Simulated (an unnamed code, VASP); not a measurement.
# Rb2PtF6 (P-3m1): VASP beside the unnamed code, part 2 of 2

Wanted: the spread between two codes on one cell, functional and k mesh. The cell is taken from a series of runs on this material, whose earlier steps may have relaxed, scaled, displaced or heated it; both programs get it as it stands.

VASP 6.6.1 and the unnamed code.

So far: Set-up; the unnamed code: single point, HSE06.

## 3. VASP: single point, HSE06

Level of this step: HSE06; plane waves and PAW (Rb_sv, Pt, F) (VASP).

The same cell, functional, mesh and smearing now go to VASP, with its own data sets.

Lines of VASP's logs that name or quote its potential files are left out.

The run reads the wave functions of an earlier VASP run, which isn't shown here.

The input, INCAR:

```
SYSTEM = Rb2PtF6
PREC = Accurate
ENCUT = 520
EDIFF = 1E-06
NELM = 100
ISMEAR = -1
SIGMA = 0.01
LREAL = Auto
ALGO = Normal
LHFCALC = .TRUE.
AEXX = 0.25
GGA = PE
HFSCREEN = 0.208
LASPH = .TRUE.
NBANDS = 123
PRECFOCK = Fast
LORBIT = 11
LWAVE = .FALSE.
LCHARG = .FALSE.
ISIF = 2
```

The input, POSCAR:

```
Rb2PtF6
1.0
    8.9219333252      5.1510805481      0.0000000000
   -8.9219332742      5.1510806364      0.0000000000
    0.0000000000      0.0000000000      4.8092313000
Rb Pt F
6 3 18
Direct
    0.0000000000      0.6666666667      0.7052091653
    0.3333333333      0.3333333333      0.7052091653
    0.6666666667      0.0000000000      0.7052091653
    0.0000000000      0.3333333333      0.2947908347
    0.3333333333      0.0000000000      0.2947908347
    0.6666666667      0.6666666667      0.2947908347
    0.0000000000      0.0000000000      0.0000000000
    0.3333333333      0.6666666667      0.0000000000
    0.6666666667      0.3333333333      0.0000000000
    0.0000000000      0.1574610838      0.7808402242
    0.3333333333      0.8241277504      0.7808402242
    0.6666666667      0.4907944171      0.7808402242
    0.1758722496      0.5092055829      0.7808402242
    0.5092055829      0.1758722496      0.7808402242
    0.8425389162      0.8425389162      0.7808402242
    0.1574610838      0.0000000000      0.7808402242
    0.4907944171      0.6666666667      0.7808402242
    0.8241277504      0.3333333333      0.7808402242
    0.0000000000      0.8425389162      0.2191597758
    0.3333333333      0.5092055829      0.2191597758
    0.6666666667      0.1758722496      0.2191597758
    0.1574610838      0.1574610838      0.2191597758
    0.4907944171      0.8241277504      0.2191597758
    0.8241277504      0.4907944171      0.2191597758
    0.1758722496      0.6666666667      0.2191597758
    0.5092055829      0.3333333333      0.2191597758
    0.8425389162      0.0000000000      0.2191597758
```

The input, KPOINTS:

```
Automatic mesh
0
Gamma
1 1 1
0 0 0
```

Potentials, in the order of the species: Rb_sv, Pt and F (PBE family, release 64).

Launch:

```
$ export OMP_NUM_THREADS=3
$ mpirun -np 1 vasp_gam
```

Numbers of over 12 decimals in the logs are rounded to 6 here.

Output:

```text
[banner, memory and clock lines left out]
running    1 mpi-ranks, on    1 nodes
 distrk:  each k-point on    1 cores,    1 groups
 distr:  one band on    1 cores,    1 groups
 Offloading initialized ...    1 GPUs detected
 POSCAR found type information on POSCAR RbPtF
 POSCAR found :  3 types and      27 ions
 LDA part: xc-table for (Slater+PW92), standard interpolation
 found WAVECAR, reading the header
 POSCAR, INCAR and KPOINTS ok, starting setup
 FFT: planning ... GRIDC
 FFT: planning ... GRID_SOFT
 FFT: planning ... GRID
 reading WAVECAR
 the WAVECAR file was read successfully
 initial charge from wavefunction
 entering main loop
       N       E                     dE             d eps       ncg     rms          rms(c)
DAV:   1    -0.147457285769E+03   -0.14746E+03   -0.47352E+00   276   0.943E+00    0.599E+00
DAV:   2    -0.147420664089E+03    0.36622E-01   -0.62603E-01   276   0.322E+00    0.508E+00
DAV:   3    -0.147431629526E+03   -0.10965E-01   -0.10101E-01   300   0.106E+00    0.344E+00
DAV:   4    -0.147428443903E+03    0.31856E-02   -0.87204E-03   268   0.455E-01    0.190E+00
DAV:   5    -0.147427855285E+03    0.58862E-03   -0.27871E-03   276   0.233E-01    0.108E+00
DAV:   6    -0.147427600828E+03    0.25446E-03   -0.26949E-04   300   0.812E-02    0.666E-01
DAV:   7    -0.147427513815E+03    0.87013E-04   -0.17018E-04   268   0.518E-02    0.408E-01
DAV:   8    -0.147427492920E+03    0.20895E-04   -0.33841E-05   276   0.252E-02    0.240E-01
DAV:   9    -0.147427486378E+03    0.65419E-05   -0.93322E-06   276   0.145E-02    0.143E-01
DAV:  10    -0.147427484907E+03    0.14713E-05   -0.29301E-06   188   0.779E-03    0.859E-02
DAV:  11    -0.147427484816E+03    0.91309E-07   -0.17769E-06   156   0.558E-03
   1 F= -.14742748E+03 E0= -.14742748E+03  d E =-.153706E-10
```

OUTCAR, selected parts (step 3):

```text
ion  position               nearest neighbor table
   1  0.000  0.667  0.705-  19 2.96  24 2.96  25 2.96  16 3.00  15 3.00  12 3.00  11 3.00  18 3.00
                            13 3.00  19 3.06  24 3.06  25 3.06   7 3.72   8 3.72   9 3.72   5 3.96
   2  0.333  0.333  0.705-  22 2.96  20 2.96  26 2.96  16 3.00  10 3.00  13 3.00  14 3.00  17 3.00
                            12 3.00  22 3.06  20 3.06  26 3.06   7 3.72   8 3.72   9 3.72   5 3.96
   3  0.667  0.000  0.705-  27 2.96  23 2.96  21 2.96  10 3.00  15 3.00  17 3.00  18 3.00  11 3.00
                            14 3.00  27 3.06  23 3.06  21 3.06   9 3.72   7 3.72   8 3.72   4 3.96
   4  0.000  0.333  0.295-  10 2.96  13 2.96  18 2.96  27 3.00  22 3.00  20 3.00  21 3.00  25 3.00
                            24 3.00  10 3.06  13 3.06  18 3.06   7 3.72   9 3.72   8 3.72   3 3.96
   5  0.333  0.000  0.295-  16 2.96  14 2.96  11 2.96  19 3.00  22 3.00  26 3.00  25 3.00  21 3.00
                            23 3.00  16 3.06  14 3.06  11 3.06   8 3.72   7 3.72   9 3.72   1 3.96
   6  0.667  0.667  0.295-  15 2.96  12 2.96  17 2.96  27 3.00  19 3.00  24 3.00  23 3.00  26 3.00
                            20 3.00  15 3.06  12 3.06  17 3.06   7 3.72   9 3.72   8 3.72   3 3.96
   7  0.000  0.000  0.000-  15 1.93  22 1.93  19 1.93  10 1.93  16 1.93  27 1.93   2 3.72   6 3.72
                             4 3.72   1 3.72   5 3.72   3 3.72
   8  0.333  0.667  0.000-  11 1.93  25 1.93  23 1.93  13 1.93  20 1.93  17 1.93   5 3.72   1 3.72
                             4 3.72   3 3.72   2 3.72   6 3.72
   9  0.667  0.333  0.000-  21 1.93  18 1.93  14 1.93  24 1.93  12 1.93  26 1.93   3 3.72   4 3.72
                             1 3.72   5 3.72   6 3.72   2 3.72
  10  0.000  0.157  0.781-   7 1.93   4 2.96   2 3.00   3 3.00   4 3.06
  11  0.333  0.824  0.781-   8 1.93   5 2.96   1 3.00   3 3.00   5 3.06
  12  0.667  0.491  0.781-   9 1.93   6 2.96   1 3.00   2 3.00   6 3.06
  13  0.176  0.509  0.781-   8 1.93   4 2.96   2 3.00   1 3.00   4 3.06
  14  0.509  0.176  0.781-   9 1.93   5 2.96   2 3.00   3 3.00   5 3.06
  15  0.843  0.843  0.781-   7 1.93   6 2.96   1 3.00   3 3.00   6 3.06
  16  0.157  0.000  0.781-   7 1.93   5 2.96   2 3.00   1 3.00   5 3.06
  17  0.491  0.667  0.781-   8 1.93   6 2.96   3 3.00   2 3.00   6 3.06
  18  0.824  0.333  0.781-   9 1.93   4 2.96   3 3.00   1 3.00   4 3.06
  19  0.000  0.843  0.219-   7 1.93   1 2.96   6 3.00   5 3.00   1 3.06
  20  0.333  0.509  0.219-   8 1.93   2 2.96   4 3.00   6 3.00   2 3.06
  21  0.667  0.176  0.219-   9 1.93   3 2.96   4 3.00   5 3.00   3 3.06
  22  0.157  0.157  0.219-   7 1.93   2 2.96   4 3.00   5 3.00   2 3.06
  23  0.491  0.824  0.219-   8 1.93   3 2.96   6 3.00   5 3.00   3 3.06
  24  0.824  0.491  0.219-   9 1.93   1 2.96   6 3.00   4 3.00   1 3.06
  25  0.176  0.667  0.219-   8 1.93   1 2.96   5 3.00   4 3.00   1 3.06
  26  0.509  0.333  0.219-   9 1.93   2 2.96   5 3.00   6 3.00   2 3.06
  27  0.843  0.000  0.219-   7 1.93   3 2.96   6 3.00   4 3.00   3 3.06

  LATTYP: Found a hexagonal cell.
 ALAT       =    10.3021611845
 C/A-ratio  =     0.4668177108

 Subroutine GETGRP returns: Found 12 space group operations
 (whereof 12 operations were pure point group operations)

The static configuration has the point symmetry D_3d.

 Found      1 irreducible k-points:

   k-points           NKPTS =      1   k-points in BZ     NKDIM =      1   number of bands    NBANDS=    123

   dimension x,y,z NGX =    80 NGY =   80 NGZ =   36
   dimension x,y,z NGXF=   160 NGYF=  160 NGZF=   72

   ENCUT  =  520.0 eV  38.22 Ry    6.18 a.u.  19.16 19.16  8.94*2*pi/ulx,y,z

   NELECT =     210.0000    total number of electrons

 k-points in reciprocal lattice and weights: Automatic mesh
   0.00000000  0.00000000  0.00000000       1.000

  exchange ACFDT corr.  =         0.00000000  see jH, gK, PRB 81, 115126

 average (electrostatic) potential at core
       1 -32.3308       2 -32.3308       3 -32.3308       4 -32.3308       5 -32.3308
       6 -32.3308       7 -70.5051       8 -70.5051       9 -70.5051      10 -71.3703
      11 -71.3704      12 -71.3704      13 -71.3704      14 -71.3704      15 -71.3703
      16 -71.3703      17 -71.3704      18 -71.3704      19 -71.3703      20 -71.3704
      21 -71.3704      22 -71.3703      23 -71.3704      24 -71.3704      25 -71.3704
      26 -71.3704      27 -71.3703

 E-fermi :  -1.8740

 k-point     1 :       0.0000    0.0000    0.0000
  band No.  band energies     occupation
    ...
    101      -2.1839      2.00000
    102      -2.1306      2.00000
    103      -2.1306      2.00000
    104      -2.1306      2.00000
    105      -2.1306      2.00000
    106       3.0911      0.00000
    107       3.0911      0.00000
    108       3.0911      0.00000
    109       3.0912      0.00000
    110       3.2801      0.00000
    ...

  Total        3.8276281      3.8276281      1.3348865      0.0000000      0.0000000     -0.0000000
  in kB       13.8732221     13.8732221      4.8382904      0.0000000      0.0000000     -0.0000000
  external PRESSURE =      10.8615782 kB  Pullay stress =       0.0000000 kB

  energy-cutoff  :      520.00
  volume of cell :      442.04
      direct lattice vectors                 reciprocal lattice vectors
     8.921933325  5.151080548  0.000000000     0.056041666  0.097067011 -0.000000000
    -8.921933274  5.151080636  0.000000000    -0.056041665  0.097067012  0.000000000
     0.000000000  0.000000000  4.809231300     0.000000000 -0.000000000  0.207933438

 POSITION                                       TOTAL-FORCE (eV/Angst)
 -----------------------------------------------------------------------------------
     -5.94796      3.43405      3.39151         0.000000      0.000000      0.026151
      0.00000      3.43405      3.39151         0.000000      0.000000      0.026151
      5.94796      3.43405      3.39151        -0.000000      0.000000      0.026151
     -2.97398      1.71703      1.41772        -0.000000      0.000000     -0.026151
      2.97398      1.71703      1.41772         0.000000      0.000000     -0.026151
      0.00000      6.86811      1.41772        -0.000000      0.000000     -0.026151
      0.00000      0.00000      0.00000         0.000000      0.000000     -0.000000
     -2.97398      5.15108      0.00000        -0.000000      0.000000     -0.000000
      2.97398      5.15108      0.00000        -0.000000      0.000000     -0.000000
     -1.40486      0.81109      3.75524        -0.184723      0.106650     -0.131292
     -4.37884      5.96218      3.75524        -0.184723      0.106650     -0.131292
      1.56912      5.96218      3.75524        -0.184723      0.106650     -0.131292
     -2.97398      3.52889      3.75524        -0.000000     -0.213300     -0.131292
      2.97398      3.52889      3.75524        -0.000000     -0.213300     -0.131292
      0.00000      8.67997      3.75524        -0.000000     -0.213300     -0.131292
      1.40486      0.81109      3.75524         0.184723      0.106650     -0.131292
     -1.56912      5.96218      3.75524         0.184723      0.106650     -0.131292
      4.37884      5.96218      3.75524         0.184723      0.106650     -0.131292
     -7.51708      4.33999      1.05399         0.184723     -0.106650      0.131292
     -1.56912      4.33999      1.05399         0.184723     -0.106650      0.131292
      4.37884      4.33999      1.05399         0.184723     -0.106650      0.131292
      0.00000      1.62219      1.05399         0.000000      0.213300      0.131292
     -2.97398      6.77327      1.05399         0.000000      0.213300      0.131292
      2.97398      6.77327      1.05399         0.000000      0.213300      0.131292
     -4.37884      4.33999      1.05399        -0.184723     -0.106650      0.131292
      1.56912      4.33999      1.05399        -0.184723     -0.106650      0.131292
      7.51708      4.33999      1.05399        -0.184723     -0.106650      0.131292
 -----------------------------------------------------------------------------------
    total drift:                                0.000030      0.000036     -0.000065

  FREE ENERGIE OF THE ION-ELECTRON SYSTEM (eV)
  ---------------------------------------------------
  free  energy   TOTEN  =      -147.4274848157 eV

  energy  without entropy=     -147.4274848157  energy(sigma->0) =     -147.42748482

 total charge
# of ion       s       p       d       tot
------------------------------------------
    1        1.937   5.425   0.014   7.375
    2        1.937   5.425   0.014   7.375
    3        1.937   5.425   0.014   7.375
    4        1.937   5.425   0.014   7.375
    5        1.937   5.425   0.014   7.375
    6        1.937   5.425   0.014   7.375
    7        0.649   0.873   7.782   9.304
    8        0.649   0.873   7.782   9.304
    9        0.649   0.873   7.782   9.304
   10        1.747   4.363   0.000   6.109
   11        1.747   4.363   0.000   6.109
   12        1.747   4.363   0.000   6.109
   13        1.747   4.363   0.000   6.109
   14        1.747   4.363   0.000   6.109
   15        1.747   4.363   0.000   6.109
   16        1.747   4.363   0.000   6.109
   17        1.747   4.363   0.000   6.109
   18        1.747   4.363   0.000   6.109
   19        1.747   4.363   0.000   6.109
   20        1.747   4.363   0.000   6.109
   21        1.747   4.363   0.000   6.109
   22        1.747   4.363   0.000   6.109
   23        1.747   4.363   0.000   6.109
   24        1.747   4.363   0.000   6.109
   25        1.747   4.363   0.000   6.109
   26        1.747   4.363   0.000   6.109
   27        1.747   4.363   0.000   6.109
--------------------------------------------------
tot         45.010 113.693  23.429 182.132
```

The run ends at a pressure of 1.09 GPa, with forces up to 0.25 eV/Å.

## 4. Side by side

Known differences besides the potentials themselves: exact exchange at q = 0 is treated differently, which shows on coarse meshes; VASP keeps PBE cores, the unnamed code makes them for the functional; the data sets hold 234 valence electrons in the unnamed code (on its default PAW (the set named soft_2) files) and 210 in VASP; the cutoff is 420 eV in the unnamed code and 520 eV in VASP (PREC = Accurate, projectors in real space); VASP takes a coarser grid for exact exchange (PRECFOCK = Fast). Total energies have different zeros and are not compared.

Compared:

```csv
quantity,unnamed code,VASP,difference
gap on the k mesh (eV),5.274,5.222,+0.052
```

A gap on the mesh is an upper bound, since the band edges may lie between its points; neither run holds spin-orbit coupling, which can move the band edges of a compound of Pt.

## 5. Results

```json
{"difference in gap on the k mesh (single point, HSE06)": "0.052 eV"}
```

**Reading.** The difference in gap on the k mesh is 0.052 eV (single point, HSE06), within the 0.08 eV picked in this series as the mark of a large difference. The data sets hold unlike numbers of valence electrons (234 in the unnamed code and 210 in VASP), so part of the differences may come from the potentials. How closely two codes agree says nothing of how well the functional describes the real material.

[Lines on the potential files, build, host, timing and source positions are cut from VASP's logs without a mark.]

[Logs are printed without paths, hosts, clocks, repeated set-up lines and the standing remarks that a program may print on its own settings, such as how far it seeks lower states.]

[Hosts, paths, dates, database ids (printed as entryN), source tags and the programs' standing remarks are cut or masked in the printed files.]

[VASP runs that did not converge can be left out without a line of their own.]
